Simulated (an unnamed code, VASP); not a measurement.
# SnO2 (Cassiterite): VASP beside the unnamed code

Aim: how closely do two programs agree when they are given the same cell, functional and k mesh? The structure shown is the start of the unnamed-code relaxation below; VASP solves that cell, so the two are compared at the walk's first step.

Main program and level: unnamed code; plane waves, with VASP 6.6.1 beside it; r2SCAN.

### Step 1. The starting structure

Symmetry: P4_2/mnm, No. 136, tetragonal system. Conventional cell: a = 4.611 Å, b = 4.611 Å, c = 3.101 Å, α = 90.00°, β = 90.00°, γ = 90.00°. Nearest to Sn lie 6 O at 1.99 to 2.00 Å. O has 3 Sn at 1.99 to 2.00 Å nearest. Farther neighbours and most contacts between anions are not listed.

### Step 2. The unnamed code: relaxation, r2SCAN

The unnamed code runs on its PAW soft_1 files.

The two programs are compared at the cell with which this relaxation starts, whose forces are those of its first step.

Input file input.yaml:

```yaml
crystal:
  lattice:
    - [4.6110238362, 0.0, 0.0]
    - [0.0, 4.6110238362, 0.0]
    - [0.0, 0.0, 3.1009999634]
  atoms:
    - { symbol: Sn, position: [0.0, 0.0, 0.0] }
    - { symbol: Sn, position: [0.5, 0.5, 0.5] }
    - { symbol: O, position: [0.3059045337, 0.3059045337, 0.0] }
    - { symbol: O, position: [0.1940954663, 0.8059045337, 0.5] }
    - { symbol: O, position: [0.6940954663, 0.6940954663, 0.0] }
    - { symbol: O, position: [0.8059045337, 0.1940954663, 0.5] }
kpoints:
  mp_grid: { grid: [6, 6, 8] }
hamiltonian:
  xc: r2scan
  pseudopotentials: { kind: paw, paw: { folder: soft_1 } }
scf:
  occupations: { method: gaussian, width: 0.02 }
output:
  forces: true
  stress: true
  eigenvalues: true
basis:
  ecutwfc: 600.0
relax:
  adjacent_minimum: "off"
  f_tol: 0.001
  max_steps: 60
  cell: { stress_tol: 0.02, fix: [volume] }
```

Run with:

```sh
$ dft run input.yaml --threads 4 --pin off --max-ram 9216MiB --backend cpu --events-out ev --progress --plain --runs-dir out
```

Numbers of over 12 decimals in the logs are rounded to 6 here.

Output:

```text
Engine: dft, x86_64-unknown-linux-gnu
Pseudopotentials: kind: paw
Pseudopotential: Sn, paw, valence charge 14, recommended cutoff 500 eV (meta_gga), soft_1/Sn.paw
Pseudopotential: O, paw, valence charge 6, recommended cutoff 500 eV (meta_gga), soft_1/O.paw
Functional definition: r2SCAN
  parameter k0 = 0.174
  parameter k1 = 0.065
  parameter a1 = 4.9479
  exchange = r2scan_x(k0 = k0, k1 = k1, a1 = a1)
  correlation = r2scan_c
Crystal: 6 atoms, lattice volume = 65.932 Å³
Basis set: ecut = 600 eV, 2193 PW (Γ), exchange–correlation on 160×160×100 points (64 copies of the dense FFT grid, shifted against one another)
Bands: 32, of which v1, the nominal top of the filled ones, is band 26 counted from 1 (25 counted from 0)
Symmetry: 16 space group operations
Space group: P42/mnm (ITA 136), of the structure as read, at distance tolerance 4.0e-5 Å
k-points: 50 of 288
Non-local potential: Sn, projectors of the file, l = 0: 2, l = 1: 2, l = 2: 2, l = 3: 1
Non-local potential: O, projectors of the file, l = 0: 2, l = 1: 2, l = 2: 1
PAW form: soft (Blöchl's): semilocal exchange-correlation on the pseudo side does not see the compensation charge
PAW frozen core: Sn, regenerated for the run's functional (the file was generated under x = pbe(κ = 0.804, μ = 0.219515), c = pbe(β = 0.066725))
PAW frozen core: O, regenerated for the run's functional (the file was generated under x = pbe(κ = 0.804, μ = 0.219515), c = pbe(β = 0.066725))
PAW one-centre angular grid: Sn, 590 points (default); XC on 160 Gauss nodes
PAW one-centre angular grid: O, 302 points (default); XC on 160 Gauss nodes
Initial density: superposition of atomic densities (chi_scale 0.1, normalization cell, long waves kept (reshape's long-wave potential 0.00 eV rms))
Initial wavefunctions: pseudopotential atomic-orbital guess
Functional: x = r2scan, c = r2scan; τ floored in thin density (d = 2e-4 eV/Å³)
SCF iter   1: F=—  HF=-14352.540571 eV  |F-HF|=—  |Δ(HF+E_count)|=         —  Δρ=9.62e-2  dr2=4.92e0  dr2_τ=6.85e-1  ethr=3.10e-3  ⟨swp⟩=6.2  Hψ=7101  notcnv=0
preconditioner: auto → Resta (q_TF=auto, 2.622 Å⁻¹)  ε∞=3.2  [insulator: Δε(μ)=3.200 eV  Ē_g=22.148 eV  σ=0.020 eV  W_gap=1.00  n_scr=18 (ndim 8)  ℏωp=33.0 eV  f_vac=0.000  D(μ)=0.00/eV (n_scr^D=0)  ε∞_Penn≈3.2]
SCF iter   2: F=—  HF=-14351.961518 eV  |F-HF|=—  |Δ(HF+E_count)|=   5.79e-1  Δρ=4.37e-2  dr2=7.19e-1  dr2_τ=7.44e-2  ethr=3.10e-3  ⟨swp⟩=2.2  Hψ=3195  notcnv=0  defer=90
SCF iter   3: F=—  HF=-14352.095802 eV  |F-HF|=—  |Δ(HF+E_count)|=   1.34e-1  Δρ=1.50e-2  dr2=1.04e-1  dr2_τ=7.70e-3  ethr=1.38e-3  ⟨swp⟩=3.0  Hψ=3020  notcnv=0  defer=90
SCF iter   4: F=—  HF=-14352.105569 eV  |F-HF|=—  |Δ(HF+E_count)|=   9.77e-3  Δρ=2.68e-3  dr2=2.45e-3  dr2_τ=4.13e-4  ethr=2.00e-4  ⟨swp⟩=2.4  Hψ=2447  notcnv=0  defer=90
SCF iter   5: F=—  HF=-14352.106546 eV  |F-HF|=—  |Δ(HF+E_count)|=   9.77e-4  Δρ=6.59e-4  dr2=1.65e-4  dr2_τ=1.67e-5  ethr=4.71e-6  ⟨swp⟩=2.1  Hψ=2340  notcnv=0  defer=90
SCF iter   6: F=—  HF=-14352.106628 eV  |F-HF|=—  |Δ(HF+E_count)|=   8.21e-5  Δρ=1.41e-4  dr2=8.73e-6  dr2_τ=1.03e-6  ethr=3.18e-7  ⟨swp⟩=2.0  Hψ=2216  notcnv=0  defer=90
SCF iter   7: F=—  HF=-14352.106629 eV  |F-HF|=—  |Δ(HF+E_count)|=   9.20e-7  Δρ=9.53e-6  dr2=5.31e-8  dr2_τ=3.87e-9  ethr=1.92e-10  ⟨swp⟩=10.6  Hψ=9300  notcnv=0
SCF iter   8: F=-14352.106629 eV  HF=-14352.106629 eV  |F-HF|=9.17e-10  |Δ(HF+E_count)|=   2.99e-8  Δρ=2.23e-6  dr2=3.18e-9  dr2_τ=2.25e-10  ethr=1.02e-10  ⟨swp⟩=2.1  Hψ=5869  notcnv=0
SCF 1 converged in 8 iterations: F = -14352.106629 eV  dr2 = 3.18e-9
  greatest PAW one-centre occupation: 0.996 electrons in one spin orbital (limit 2), on the Sn atom at site 0 (counted from 0), in its partial waves of l = 2
relax step   1: F+E_penalty+E_count = -14352.10662922 eV  Δ(F+E_penalty+E_count) = +0.000e0 eV  max|allowed force component| = 2.676e-1 eV/Å  Δτ_max = 0.0000 Å  P = +25.356 GPa  Ω = 65.932 Å³  fix = [volume]  reactions: volume +25.356 GPa  (8 SCF iters, dr2 threshold 1.00e-7 eV, accepted)
[...]
relax step   3: F+E_penalty+E_count = -14352.12969096 eV  Δ(F+E_penalty+E_count) = -3.507e-3 eV  max|allowed force component| = 3.903e-2 eV/Å  Δτ_max = 0.0080 Å  P = +24.195 GPa  Ω = 65.932 Å³  energy of the carried Pulay correction = +1.147e-17 eV  fix = [volume]  reactions: volume +24.195 GPa  (6 SCF iters, dr2 threshold 6.00e-7 eV, accepted)
[...]
relax step   4: F+E_penalty+E_count = -14352.12992222 eV  Δ(F+E_penalty+E_count) = -2.313e-4 eV  max|allowed force component| = 1.198e-4 eV/Å  Δτ_max = 0.0021 Å  P = +24.198 GPa  Ω = 65.932 Å³  energy of the carried Pulay correction = +1.147e-17 eV  fix = [volume]  reactions: volume +24.198 GPa  (5 SCF iters, dr2 threshold 9.52e-8 eV, accepted)
[...]
relax step   5: F+E_penalty+E_count = -14352.12996809 eV  Δ(F+E_penalty+E_count) = -4.587e-5 eV  max|allowed force component| = 2.204e-4 eV/Å  Δτ_max = 0.0000 Å  P = +24.197 GPa  Ω = 65.932 Å³  fix = [volume]  reactions: volume +24.197 GPa  stress off target by 5.15e-3 GPa on what of the cell is left free  SCF on the basis re-selected at this cell (its energy is not comparable with the rows above)  (5 SCF iters)
basis re-selected at this cell: Δ(F+E_penalty+E_count) = -4.587e-5 eV, ΔP = -0.001 GPa vs the last step (what re-selecting the basis moved, of the pressure what is left beyond the Pulay correction that the steps carried, after the strain that the cell walked since its last selection, with what the two solves' SCF thresholds leave and, on support functions, any second-order correction that the steps lacked; it is no measure of the basis error at this ecutwfc). The dense FFT grid was sized anew with the basis: this SCF ran on 40×40×27 points, the steps before it on 40×40×25, so part of this shift can come from that change (see relax.cell in the input reference). [rest of the remark cut]
SCF converged after 5 iterations
Free energy (F): -14352.129968 eV
Harris-Foulkes:  -14352.129968 eV  (|F-HF|=3.64e-12)
Internal energy: -14352.129968 eV  (E = F + TS)
E sigma→0 (E₀):  -14352.129968 eV
Fermi energy:    11.854378 eV
--- Per-component energies (eV) ---
  E_band       = -85.431345
  E_kinetic    = 1035.080831
  E_local      = -2989.466031  (includes V_loc(G=0)·N_el)
  E_nonlocal   = 500.776985
  E_hartree    = 1389.457486
  E_xc         = -516.435183
  E_vxc        = -580.486715  (∫ρ·V_xc dr)
  E_paw        = -9463.335122  (= ΣΔE_a)
  E_vpaw       = -866.270181  (= ΣTr[D̂ρ^β])
  E_aug_tail   = 0.000903  (compensation charges beyond the density's cutoff)
  E_vtau       = 36.017888  (kinetic-family band-sum trace: ∫τ·v_τ [+ j·A + Jᵃ·Aᵃ] dr)
  E_ewald      = -4309.552714
  E_core_change = 1.342878  (= ΣΔE_core)
  E_smearing   = -0.000000  (= −TS)
  E_closure    = 0.000000  (closes the sum)
  Σ components = -14352.129968   (vs F -14352.129968, Δ=0.00e0)
--- Forces (eV/Å), atoms counted from 1 ---
  atom   1  Sn     0.00000000     0.00000000     0.00000000
  atom   2  Sn     0.00000000     0.00000000     0.00000000
  atom   3  O     -0.00022035    -0.00022035     0.00000000
  atom   4  O      0.00022035    -0.00022035     0.00000000
  atom   5  O      0.00022035     0.00022035     0.00000000
  atom   6  O     -0.00022035     0.00022035     0.00000000
  max |Σ_I F_I| component: 1.73e-18 eV/Å
--- Stress (GPa, compression-positive) ---
       24.199564       0.000000       0.000000
        0.000000      24.199564       0.000000
        0.000000       0.000000      24.191844
  P = ⅓ Tr σ = 24.1970 GPa (241.970 kbar)
--- Band table (eV; the first three rows and the last of 50) ---
  k-point 0: bands = [... 22 lower, 9.2159, 9.5671, 9.5671, 10.3939, 13.3149, 17.8611, 17.8611, 17.9921, ... 2 higher]
  k-point 1: bands = [... 22 lower, 8.6474, 9.6192, 9.6192, 10.2349, 14.1796, 18.3868, 18.5574, 18.5574, ... 2 higher]
  k-point 2: bands = [... 22 lower, 8.1168, 9.5022, 9.5022, 9.7933, 15.8467, 19.0625, 20.1158, 20.1158, ... 2 higher]
  k-point 49: bands = [... 22 lower, 9.3895, 9.3895, 9.4700, 9.4700, 16.9897, 16.9897, 20.5687, 20.5687, ... 2 higher]
--- Relaxed structure (4 steps of the walk, 4 accepted, 1 SCFs on fresh bases) ---
  F+E_penalty+E_count = -14352.12996809 eV   max|allowed force component| = 2.204e-4 eV/Å   (the final SCF, on the basis selected at the relaxed cell)
  cell:  # Å, volume = 65.9320 Å³
    - [4.580835, 0, 0.0]
    - [0, 4.580835, 0.0]
    - [0.0, 0.0, 3.142008]
  atoms:
    - { symbol: Sn, position: [-1.2148519338657066e-19, 0, 0.0] }
    - { symbol: Sn, position: [0.5, 0.5, 0.5] }
    - { symbol: O, position: [0.304930, 0.304930, 0.0] }
    - { symbol: O, position: [0.195070, 0.804930, 0.5] }
    - { symbol: O, position: [0.695070, 0.695070, 0.0] }
    - { symbol: O, position: [0.804930, 0.195070, 0.5] }
```

Elapsed: 45 s, on 4 threads of Intel Xeon at 2.50GHz (Skylake/Cascade Lake), shared host; peak memory 0.69 GiB.

In the SCF lines HF is the Harris–Foulkes energy and dr2 the Hartree energy of the density residual, in eV; the loop may stop once dr2 is under the threshold and the program's other checks hold. Hψ counts applications of the Hamiltonian.

### Step 3. VASP: single point, r2SCAN, start cell, pair 1

The same cell, functional, mesh and smearing now go to VASP, with its own data sets.

Lines of VASP's logs that name or quote its potential files are left out.

Input file INCAR:

```
SYSTEM = SnO2
PREC = Accurate
ENCUT = 580
EDIFF = 1E-06
NELM = 120
ISMEAR = 0
SIGMA = 0.02
LREAL = .FALSE.
ALGO = Normal
METAGGA = R2SCAN
LASPH = .TRUE.
NBANDS = 32
LORBIT = 11
LWAVE = .FALSE.
LCHARG = .FALSE.
ISIF = 2
GGA_COMPAT = .FALSE.
EFERMI = MIDGAP
LMIXTAU = .TRUE.
KPAR = 2
```

Input file POSCAR:

```
SnO2
1.0
    4.6110240000      0.0000000000      0.0000000000
    0.0000000000      4.6110240000      0.0000000000
    0.0000000000      0.0000000000      3.1010000000
Sn O
2 4
Direct
    0.0000000000      0.0000000000      0.0000000000
    0.5000000000      0.5000000000      0.5000000000
    0.3059045019      0.3059045019      0.0000000000
    0.1940954981      0.8059045019      0.5000000000
    0.6940954981      0.6940954981      0.0000000000
    0.8059045019      0.1940954981      0.5000000000
```

Input file KPOINTS:

```
Automatic mesh
0
Gamma
6 6 8
0 0 0
```

Potentials, in the order of the species: Sn_d and O (PBE family, release 64).

Run with:

```sh
$ mpirun -np 2 vasp_std
```

Output:

```text
[banner, memory and clock lines left out]
running    2 mpi-ranks, on    1 nodes
 distrk:  each k-point on    1 cores,    2 groups
 distr:  one band on    1 cores,    1 groups

 POSCAR found type information on POSCAR SnO
 POSCAR found :  2 types and       6 ions
|                                                                             |
|               ----> ADVICE to this user running VASP <----                  |
|                                                                             |
|     You enforced a specific xc type in the INCAR file but a different       |
|     [... a line on the potential file left out ...]
|     I HOPE YOU KNOW WHAT YOU ARE DOING!                                     |
|                                                                             |

 LDA part: xc-table for (None), standard interpolation
 POSCAR, INCAR and KPOINTS ok, starting setup
 FFT: planning ... GRIDC
 FFT: planning ... GRID_SOFT
 FFT: planning ... GRID
 WAVECAR not read
 entering main loop
       N       E                     dE             d eps       ncg     rms          rms(c)
DAV:   1     0.626197623429E+03    0.62620E+03   -0.28788E+04  3544   0.285E+03
DAV:   2    -0.178708654744E+01   -0.62798E+03   -0.60137E+03  3544   0.725E+02
DAV:   3    -0.980918436807E+02   -0.96305E+02   -0.95431E+02  3592   0.233E+02
DAV:   4    -0.102781442989E+03   -0.46896E+01   -0.46691E+01  3896   0.559E+01
DAV:   5    -0.102922834456E+03   -0.14139E+00   -0.14134E+00  4208   0.981E+00    0.174E+01
DAV:   6    -0.863639011406E+02    0.16559E+02   -0.14473E+01  4960   0.726E+01    0.800E+00
DAV:   7    -0.831949863436E+02    0.31689E+01   -0.30849E+00  4792   0.195E+01    0.350E+00
DAV:   8    -0.888852635151E+02   -0.56903E+01   -0.15962E+00  4472   0.151E+01    0.230E+00
DAV:   9    -0.839070694016E+02    0.49782E+01   -0.64548E-01  3328   0.690E+00    0.470E-01
DAV:  10    -0.840778155764E+02   -0.17075E+00   -0.24323E-01  4144   0.437E+00    0.292E-01
DAV:  11    -0.840846038962E+02   -0.67883E-02   -0.20502E-02  4200   0.138E+00    0.178E-01
DAV:  12    -0.840828679534E+02    0.17359E-02   -0.10598E-02  5016   0.126E+00    0.636E-02
DAV:  13    -0.840739861161E+02    0.88818E-02   -0.64736E-03  4240   0.902E-01    0.463E-02
DAV:  14    -0.840884551911E+02   -0.14469E-01   -0.31628E-03  3576   0.577E-01    0.416E-02
DAV:  15    -0.840886023669E+02   -0.14718E-03   -0.17222E-04  3960   0.146E-01    0.290E-02
DAV:  16    -0.840886921653E+02   -0.89798E-04   -0.25532E-05  4448   0.484E-02    0.144E-02
DAV:  17    -0.840887951360E+02   -0.10297E-03   -0.31755E-05  3872   0.516E-02    0.446E-03
DAV:  18    -0.840888167918E+02   -0.21656E-04   -0.11243E-05  4192   0.378E-02    0.568E-03
DAV:  19    -0.840888164296E+02    0.36225E-06   -0.64840E-07  2552   0.909E-03
   1 F= -.84088816E+02 E0= -.84088816E+02  d E =0.000000E+00
```

Parts of OUTCAR (step 3):

```text
ion  position               nearest neighbor table
   1  0.000  0.000  0.000-   3 1.99   5 1.99   4 2.00   6 2.00   4 2.00   6 2.00   2 3.61   2 3.61
                             2 3.61   2 3.61   2 3.61   2 3.61   2 3.61   2 3.61
   2  0.500  0.500  0.500-   4 1.99   6 1.99   5 2.00   3 2.00   3 2.00   5 2.00   1 3.61   1 3.61
                             1 3.61   1 3.61   1 3.61   1 3.61   1 3.61   1 3.61
   3  0.306  0.306  0.000-   1 1.99   2 2.00   2 2.00
   4  0.194  0.806  0.500-   2 1.99   1 2.00   1 2.00
   5  0.694  0.694  0.000-   1 1.99   2 2.00   2 2.00
   6  0.806  0.194  0.500-   2 1.99   1 2.00   1 2.00

  LATTYP: Found a simple tetragonal cell.
 ALAT       =     4.6110240000
 C/A-ratio  =     0.6725187290

 Subroutine GETGRP returns: Found 16 space group operations
 (whereof  8 operations were pure point group operations)

The static configuration has the point symmetry D_2h.
 The point group associated with its full space group is D_4h.

 Found     50 irreducible k-points:

   k-points           NKPTS =     50   k-points in BZ     NKDIM =     50   number of bands    NBANDS=     32

   dimension x,y,z NGX =    36 NGY =   36 NGZ =   24
   dimension x,y,z NGXF=    72 NGYF=   72 NGZF=   48

   ENCUT  =  580.0 eV  42.63 Ry    6.53 a.u.   9.05  9.05  6.09*2*pi/ulx,y,z

   NELECT =      52.0000    total number of electrons

 k-points in reciprocal lattice and weights: Automatic mesh
   0.00000000  0.00000000  0.00000000       0.003
   0.16666667  0.00000000  0.00000000       0.014
   0.33333333  0.00000000  0.00000000       0.014
   0.50000000  0.00000000  0.00000000       0.007
   0.16666667  0.16666667  0.00000000       0.014
   0.33333333  0.16666667  0.00000000       0.028
   0.50000000  0.16666667  0.00000000       0.014
   0.33333333  0.33333333  0.00000000       0.014
   0.50000000  0.33333333  0.00000000       0.014
[...]
0.50000000  0.33333333  0.50000000       0.014
   0.50000000  0.50000000  0.50000000       0.003

 average (electrostatic) potential at core
       1-103.5706       2-103.5706       3 -70.5497       4 -70.5497       5 -70.5497
       6 -70.5497

 E-fermi :   8.2073

 k-point     1 :       0.0000    0.0000    0.0000
  band No.  band energies     occupation
    ...
     22       5.5568      2.00000
     23       5.5568      2.00000
     24       5.8337      2.00000
     25       5.8337      2.00000
     26       6.7010      2.00000
     27       9.7137      0.00000
     28      14.3415      0.00000
     29      14.3415      0.00000
     30      14.4546      0.00000
     31      18.3358      0.00000
    ...

 k-point     2 :       0.1667    0.0000    0.0000
  band No.  band energies     occupation
    ...
     22       5.3653      2.00000
     23       5.5609      2.00000
     24       5.5704      2.00000
     25       5.8604      2.00000
     26       6.5481      2.00000
     27      10.3157      0.00000
     28      14.2044      0.00000
     29      14.4435      0.00000
     30      14.6627      0.00000
     31      18.7415      0.00000
    ...

 k-point     3 :       0.3333    0.0000    0.0000
  band No.  band energies     occupation
    ...
     22       5.0845      2.00000
     23       5.5713      2.00000
     24       5.5844      2.00000
     25       5.9281      2.00000
     26       6.2215      2.00000
     27      11.5711      0.00000
     28      13.7772      0.00000
     29      14.7877      0.00000
     30      15.0168      0.00000
     31      19.4985      0.00000
    ...

  Total       10.1413568     10.1413568     13.3075361     -0.0000000      0.0000000      0.0000000
  in kB      246.4393827    246.4393827    323.3789170     -0.0000000      0.0000000      0.0000000
  external PRESSURE =     272.0858941 kB  Pullay stress =       0.0000000 kB

  energy-cutoff  :      580.00
  volume of cell :       65.93
      direct lattice vectors                 reciprocal lattice vectors
     4.611024000  0.000000000  0.000000000     0.216871567  0.000000000  0.000000000
     0.000000000  4.611024000  0.000000000     0.000000000  0.216871567  0.000000000
     0.000000000  0.000000000  3.101000000     0.000000000  0.000000000  0.322476620

 POSITION                                       TOTAL-FORCE (eV/Angst)
 -----------------------------------------------------------------------------------
      0.00000      0.00000      0.00000         0.000000      0.000000      0.000000
      2.30551      2.30551      1.55050         0.000000      0.000000      0.000000
      1.41053      1.41053      0.00000        -0.295435     -0.295435      0.000000
      0.89498      3.71604      1.55050         0.295435     -0.295435      0.000000
      3.20049      3.20049      0.00000         0.295435      0.295435      0.000000
      3.71604      0.89498      1.55050        -0.295435      0.295435      0.000000
 -----------------------------------------------------------------------------------
    total drift:                                0.000000      0.000000      0.000000

  FREE ENERGIE OF THE ION-ELECTRON SYSTEM (eV)
  ---------------------------------------------------
  free  energy   TOTEN  =       -84.0888164296 eV

  energy  without entropy=      -84.0888164296  energy(sigma->0) =      -84.08881643

 total charge
# of ion       s       p       d       tot
------------------------------------------
    1        0.844   1.253  10.503  12.600
    2        0.844   1.253  10.503  12.600
    3        1.562   3.614   0.000   5.176
    4        1.562   3.614   0.000   5.176
    5        1.562   3.614   0.000   5.176
    6        1.562   3.614   0.000   5.176
--------------------------------------------------
tot          7.937  16.960  21.006  45.904

[... 3 further parts left out ...]
```

The run ends at a pressure of 27.21 GPa, with forces up to 0.42 eV/Å.

### Step 4. Comparison

Known differences besides the potentials themselves: VASP keeps PBE cores, the unnamed code makes them for the functional; the cutoff is 600 eV in the unnamed code and 580 eV in VASP. Total energies have different zeros and are not compared.

Forces (eV/Å; atoms numbered as in POSCAR):

| atom | unnamed code x, y, z | VASP x, y, z |
| --- | --- | --- |
| Sn1 | 0.000, 0.000, 0.000 | 0.000, 0.000, 0.000 |
| Sn2 | 0.000, 0.000, 0.000 | 0.000, 0.000, 0.000 |
| O3 | -0.268, -0.268, 0.000 | -0.295, -0.295, 0.000 |
| O4 | 0.268, -0.268, 0.000 | 0.295, -0.295, 0.000 |
| O5 | 0.268, 0.268, 0.000 | 0.295, 0.295, 0.000 |
| O6 | -0.268, 0.268, 0.000 | -0.295, 0.295, 0.000 |

The forces differ by 19 meV/Å r.m.s., which is 9.4 % of the r.m.s. force of 0.197 eV/Å (both taken over all components).

(Continued in part 2 of 2.)

[Lines on the potential files, build, host, timing and source positions are cut from VASP's logs without a mark.]

[Logs are printed without paths, hosts, clocks, repeated set-up lines and the standing remarks that a program may print on its own settings, such as how far it seeks lower states.]

[Hosts, paths, dates, database ids (printed as entryN), source tags and the programs' standing remarks are cut or masked in the printed files.]

[VASP runs that did not converge can be left out without a line of their own.]
